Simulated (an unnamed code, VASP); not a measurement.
# LiNbO3 in two plane-wave programs, part 2 of 2

Aim: how closely do two programs agree when they are given the same cell, functional and k mesh? The cell is taken from a series of runs on this material, whose earlier steps may have relaxed, scaled, displaced or heated it; both programs get it as it stands.

VASP 6.6.1 and the unnamed code.

So far: Set-up; the unnamed code: single point, HSE06.

## (3) VASP: single point, HSE06

Level of this step: HSE06; plane waves and PAW (Li_sv, Nb_sv, O) (VASP).

The same cell, functional and mesh now go to VASP, with its own data sets.

Lines of VASP's logs that name or quote its potential files are left out.

The run reads the wave functions of an earlier VASP run, which isn't shown here.

INCAR reads:

```
SYSTEM = LiNbO3
PREC = Accurate
ENCUT = 650
EDIFF = 1E-06
NELM = 100
ISMEAR = 0
SIGMA = 0.01
LREAL = .FALSE.
ALGO = Normal
LHFCALC = .TRUE.
AEXX = 0.25
GGA = PE
HFSCREEN = 0.208
LASPH = .TRUE.
NBANDS = 44
PRECFOCK = Fast
LORBIT = 11
LWAVE = .FALSE.
LCHARG = .FALSE.
KPAR = 8
NCORE = 2
ISIF = 2
```

POSCAR reads:

```
LiNbO3
1.0
    2.5758000000      1.4871388200      4.6230000000
   -2.5758000000      1.4871388200      4.6230000000
    0.0000000000     -2.9742776500      4.6230000000
Li Nb O
2 2 6
Direct
    0.7185000000      0.7185000000      0.7185000000
    0.2185000000      0.2185000000      0.2185000000
    0.9999450000      0.9999450000      0.9999450000
    0.4999450000      0.4999450000      0.4999450000
    0.2804100000      0.6416400000      0.8876900000
    0.6416400000      0.8876900000      0.2804100000
    0.8876900000      0.2804100000      0.6416400000
    0.3876900000      0.1416400000      0.7804100000
    0.7804100000      0.3876900000      0.1416400000
    0.1416400000      0.7804100000      0.3876900000
```

KPOINTS reads:

```
Automatic mesh
0
Gamma
4 4 4
0 0 0
```

The projector-augmented-wave data sets are Li_sv, Nb_sv and O (PBE family, release 64).

Started as:

```console
$ mpirun -np 16 vasp_std
```

Numbers of over 12 decimals in the logs are rounded to 6 here.

Log:

```text
[banner, memory and clock lines left out]
running   16 mpi-ranks, on    1 nodes
 distrk:  each k-point on    2 cores,    8 groups
 distr:  one band on    2 cores,    1 groups

 POSCAR found type information on POSCAR LiNbO
 POSCAR found :  3 types and      10 ions
 LDA part: xc-table for (Slater+PW92), standard interpolation
 found WAVECAR, reading the header
 POSCAR, INCAR and KPOINTS ok, starting setup
 FFT: planning ... GRIDC
 FFT: planning ... GRID_SOFT
 FFT: planning ... GRID
 reading WAVECAR
 the WAVECAR file was read successfully
 initial charge from wavefunction
 entering main loop
       N       E                     dE             d eps       ncg     rms          rms(c)
DAV:   1    -0.968631593710E+02   -0.96863E+02   -0.17516E+00  1676   0.120E+01    0.337E+00
DAV:   2    -0.967271543411E+02    0.13601E+00   -0.31493E-01  1488   0.516E+00    0.143E+00
DAV:   3    -0.967309599569E+02   -0.38056E-02   -0.76510E-02  1656   0.203E+00    0.818E-01
DAV:   4    -0.967266755450E+02    0.42844E-02   -0.18020E-02  1384   0.875E-01    0.372E-01
DAV:   5    -0.967268688235E+02   -0.19328E-03   -0.54098E-03  1752   0.378E-01    0.223E-01
DAV:   6    -0.967267449227E+02    0.12390E-03   -0.44121E-04  2040   0.140E-01    0.121E-01
DAV:   7    -0.967267270358E+02    0.17887E-04   -0.10837E-04  1656   0.619E-02    0.736E-02
DAV:   8    -0.967267199221E+02    0.71137E-05   -0.17001E-05  1536   0.354E-02    0.447E-02
DAV:   9    -0.967267193232E+02    0.59893E-06   -0.85288E-06  1496   0.224E-02
   1 F= -.96726719E+02 E0= -.96726719E+02  d E =-.230075E-48
```

Parts of OUTCAR (step 3):

```text
ion  position               nearest neighbor table
   1  0.718  0.718  0.718-  10 2.07   8 2.07   9 2.07   5 2.24   7 2.24   6 2.24
   2  0.218  0.218  0.218-   5 2.07   6 2.07   7 2.07  10 2.24   9 2.24   8 2.24
   3  1.000  1.000  1.000-   6 1.88   5 1.88   7 1.88   8 2.13   9 2.13  10 2.13
   4  0.500  0.500  0.500-   8 1.88  10 1.88   9 1.88   6 2.13   7 2.13   5 2.13
   5  0.280  0.642  0.888-   3 1.88   2 2.07   4 2.13   1 2.24
   6  0.642  0.888  0.280-   3 1.88   2 2.07   4 2.13   1 2.24
   7  0.888  0.280  0.642-   3 1.88   2 2.07   4 2.13   1 2.24
   8  0.388  0.142  0.780-   4 1.88   1 2.07   3 2.13   2 2.24
   9  0.780  0.388  0.142-   4 1.88   1 2.07   3 2.13   2 2.24
  10  0.142  0.780  0.388-   4 1.88   1 2.07   3 2.13   2 2.24

  LATTYP: Found a trigonal (rhomboedric) cell.
 ALAT       =     5.4971316621
 COS(alpha) =     0.5608812360

 Subroutine GETGRP returns: Found  6 space group operations
 (whereof  3 operations were pure point group operations)

The static configuration has the point symmetry C_3 .
 The point group associated with its full space group is C_3v.

 Found     13 irreducible k-points:

   k-points           NKPTS =     13   k-points in BZ     NKDIM =     64   number of bands    NBANDS=     44

   dimension x,y,z NGX =    48 NGY =   48 NGZ =   48
   dimension x,y,z NGXF=    96 NGYF=   96 NGZF=   96

   ENCUT  =  650.0 eV  47.77 Ry    6.91 a.u.  11.43 11.43 11.43*2*pi/ulx,y,z

   NELECT =      68.0000    total number of electrons

 k-points in reciprocal lattice and weights: Automatic mesh
   0.00000000  0.00000000  0.00000000       0.016
   0.25000000  0.00000000 -0.00000000       0.094
   0.50000000  0.00000000 -0.00000000       0.047
   0.25000000  0.25000000 -0.00000000       0.094
   0.50000000  0.25000000 -0.00000000       0.188
  -0.25000000  0.25000000  0.00000000       0.094
   0.50000000  0.50000000 -0.00000000       0.047
   0.25000000  0.25000000  0.25000000       0.031
   0.50000000  0.25000000  0.25000000       0.094
  -0.25000000  0.25000000  0.25000000       0.094
   0.50000000  0.50000000  0.25000000       0.094
  -0.25000000  0.50000000  0.25000000       0.094
   0.50000000  0.50000000  0.50000000       0.016

  exchange ACFDT corr.  =         0.00000000  see jH, gK, PRB 81, 115126

 average (electrostatic) potential at core
       1 -52.4320       2 -52.4320       3 -79.9125       4 -79.9125       5 -63.4788
       6 -63.4788       7 -63.4788       8 -63.4788       9 -63.4788      10 -63.4788

 E-fermi :   2.5491

 k-point     1 :       0.0000    0.0000    0.0000
  band No.  band energies     occupation
    ...
     30       1.6845      2.00000
     31       1.7103      2.00000
     32       1.9009      2.00000
     33       2.4475      2.00000
     34       2.4475      2.00000
     35       7.4964      0.00000
     36       7.4964      0.00000
     37       7.9985      0.00000
     38       9.2222      0.00000
     39       9.2222      0.00000
    ...

 k-point     2 :       0.2500    0.0000   -0.0000
  band No.  band energies     occupation
    ...
     30       1.9003      2.00000
     31       1.9336      2.00000
     32       2.0053      2.00000
     33       2.2323      2.00000
     34       2.3592      2.00000
     35       7.5479      0.00000
     36       7.6745      0.00000
     37       8.1534      0.00000
     38       8.9410      0.00000
     39       9.3856      0.00000
    ...

 k-point     3 :       0.5000    0.0000   -0.0000
  band No.  band energies     occupation
    ...
     30       1.9578      2.00000
     31       2.1264      2.00000
     32       2.1264      2.00000
     33       2.2008      2.00000
     34       2.2008      2.00000
     35       7.8297      0.00000
     36       7.8297      0.00000
     37       8.7327      0.00000
     38       8.7327      0.00000
     39       8.9810      0.00000
    ...

  Total       -2.2146942     -2.2146942     -1.7494269      0.0000000      0.0000000      0.0000000
  in kB      -33.3953160    -33.3953160    -26.3795629      0.0000000      0.0000000      0.0000000
  external PRESSURE =     -31.0567316 kB  Pullay stress =       0.0000000 kB

  energy-cutoff  :      650.00
  volume of cell :      106.25
      direct lattice vectors                 reciprocal lattice vectors
     2.575800000  1.487138820  4.623000000     0.194114450  0.112072030  0.072103252
    -2.575800000  1.487138820  4.623000000    -0.194114450  0.112072030  0.072103252
     0.000000000 -2.974277650  4.623000000     0.000000000 -0.224144060  0.072103252

 POSITION                                       TOTAL-FORCE (eV/Angst)
 -----------------------------------------------------------------------------------
      0.00000     -0.00000      9.96488         0.000000      0.000000     -0.014079
      0.00000     -0.00000      3.03038         0.000000      0.000000     -0.014079
      0.00000     -0.00000     13.86824         0.000000      0.000000     -0.159005
      0.00000     -0.00000      6.93374         0.000000      0.000000     -0.159005
     -0.93046     -1.26902      8.36643        -0.236932     -0.003921      0.057694
     -0.63378      1.44031      8.36643         0.115071      0.207150      0.057694
      1.56423     -0.17129      8.36643         0.121862     -0.203229      0.057694
      0.63378     -1.53397      6.05493        -0.115071      0.207150      0.057694
      1.01157      1.31585      6.05493        -0.121862     -0.203229      0.057694
     -1.64534      0.21812      6.05493         0.236932     -0.003921      0.057694
 -----------------------------------------------------------------------------------
    total drift:                                0.000038     -0.000012     -0.000251

  FREE ENERGIE OF THE ION-ELECTRON SYSTEM (eV)
  ---------------------------------------------------
  free  energy   TOTEN  =       -96.7267193232 eV

  energy  without entropy=      -96.7267193232  energy(sigma->0) =      -96.72671932

 total charge
# of ion       s       p       d       tot
------------------------------------------
    1        2.012   0.049   0.000   2.061
    2        2.012   0.049   0.000   2.061
    3        2.215   6.153   1.990  10.358
    4        2.215   6.153   1.990  10.358
    5        1.571   3.545   0.000   5.116
    6        1.571   3.545   0.000   5.116
    7        1.571   3.545   0.000   5.116
    8        1.571   3.545   0.000   5.116
    9        1.571   3.545   0.000   5.116
   10        1.571   3.545   0.000   5.116
--------------------------------------------------
tot         17.880  33.674   3.979  55.533

[... 3 further parts left out ...]
```

The run ends at a pressure of -3.11 GPa, with forces up to 0.24 eV/Å.

## (4) Comparison

Known differences besides the potentials themselves: exact exchange at q = 0 is treated differently, which shows on coarse meshes; VASP keeps PBE cores, the unnamed code makes them for the functional; fixed occupations in the unnamed code, narrow Gaussian smearing in VASP; the cutoff is 420 eV in the unnamed code and 650 eV in VASP; VASP takes a coarser grid for exact exchange (PRECFOCK = Fast). Total energies have different zeros and are not compared.

Both answers:

```csv
quantity,unnamed code,VASP,difference
gap on the k mesh (eV),5.067,5.046,+0.021
```

A gap on the mesh is an upper bound, since the band edges may lie between its points.

## (5) Summary of results

| Quantity | Value |
| --- | --- |
| difference in gap on the k mesh (single point, HSE06) | 0.021 eV |

In words: The difference in gap on the k mesh is 0.021 eV (single point, HSE06), within the 0.08 eV picked in this series as the mark of a large difference. How closely two codes agree says nothing of how well the functional describes the real material.

[Lines on the potential files, build, host, timing and source positions are cut from VASP's logs without a mark.]

[Logs are printed without paths, hosts, clocks, repeated set-up lines and the standing remarks that a program may print on its own settings, such as how far it seeks lower states.]

[Hosts, paths, dates, database ids (printed as entryN), source tags and the programs' standing remarks are cut or masked in the printed files.]

[VASP runs that did not converge can be left out without a line of their own.]
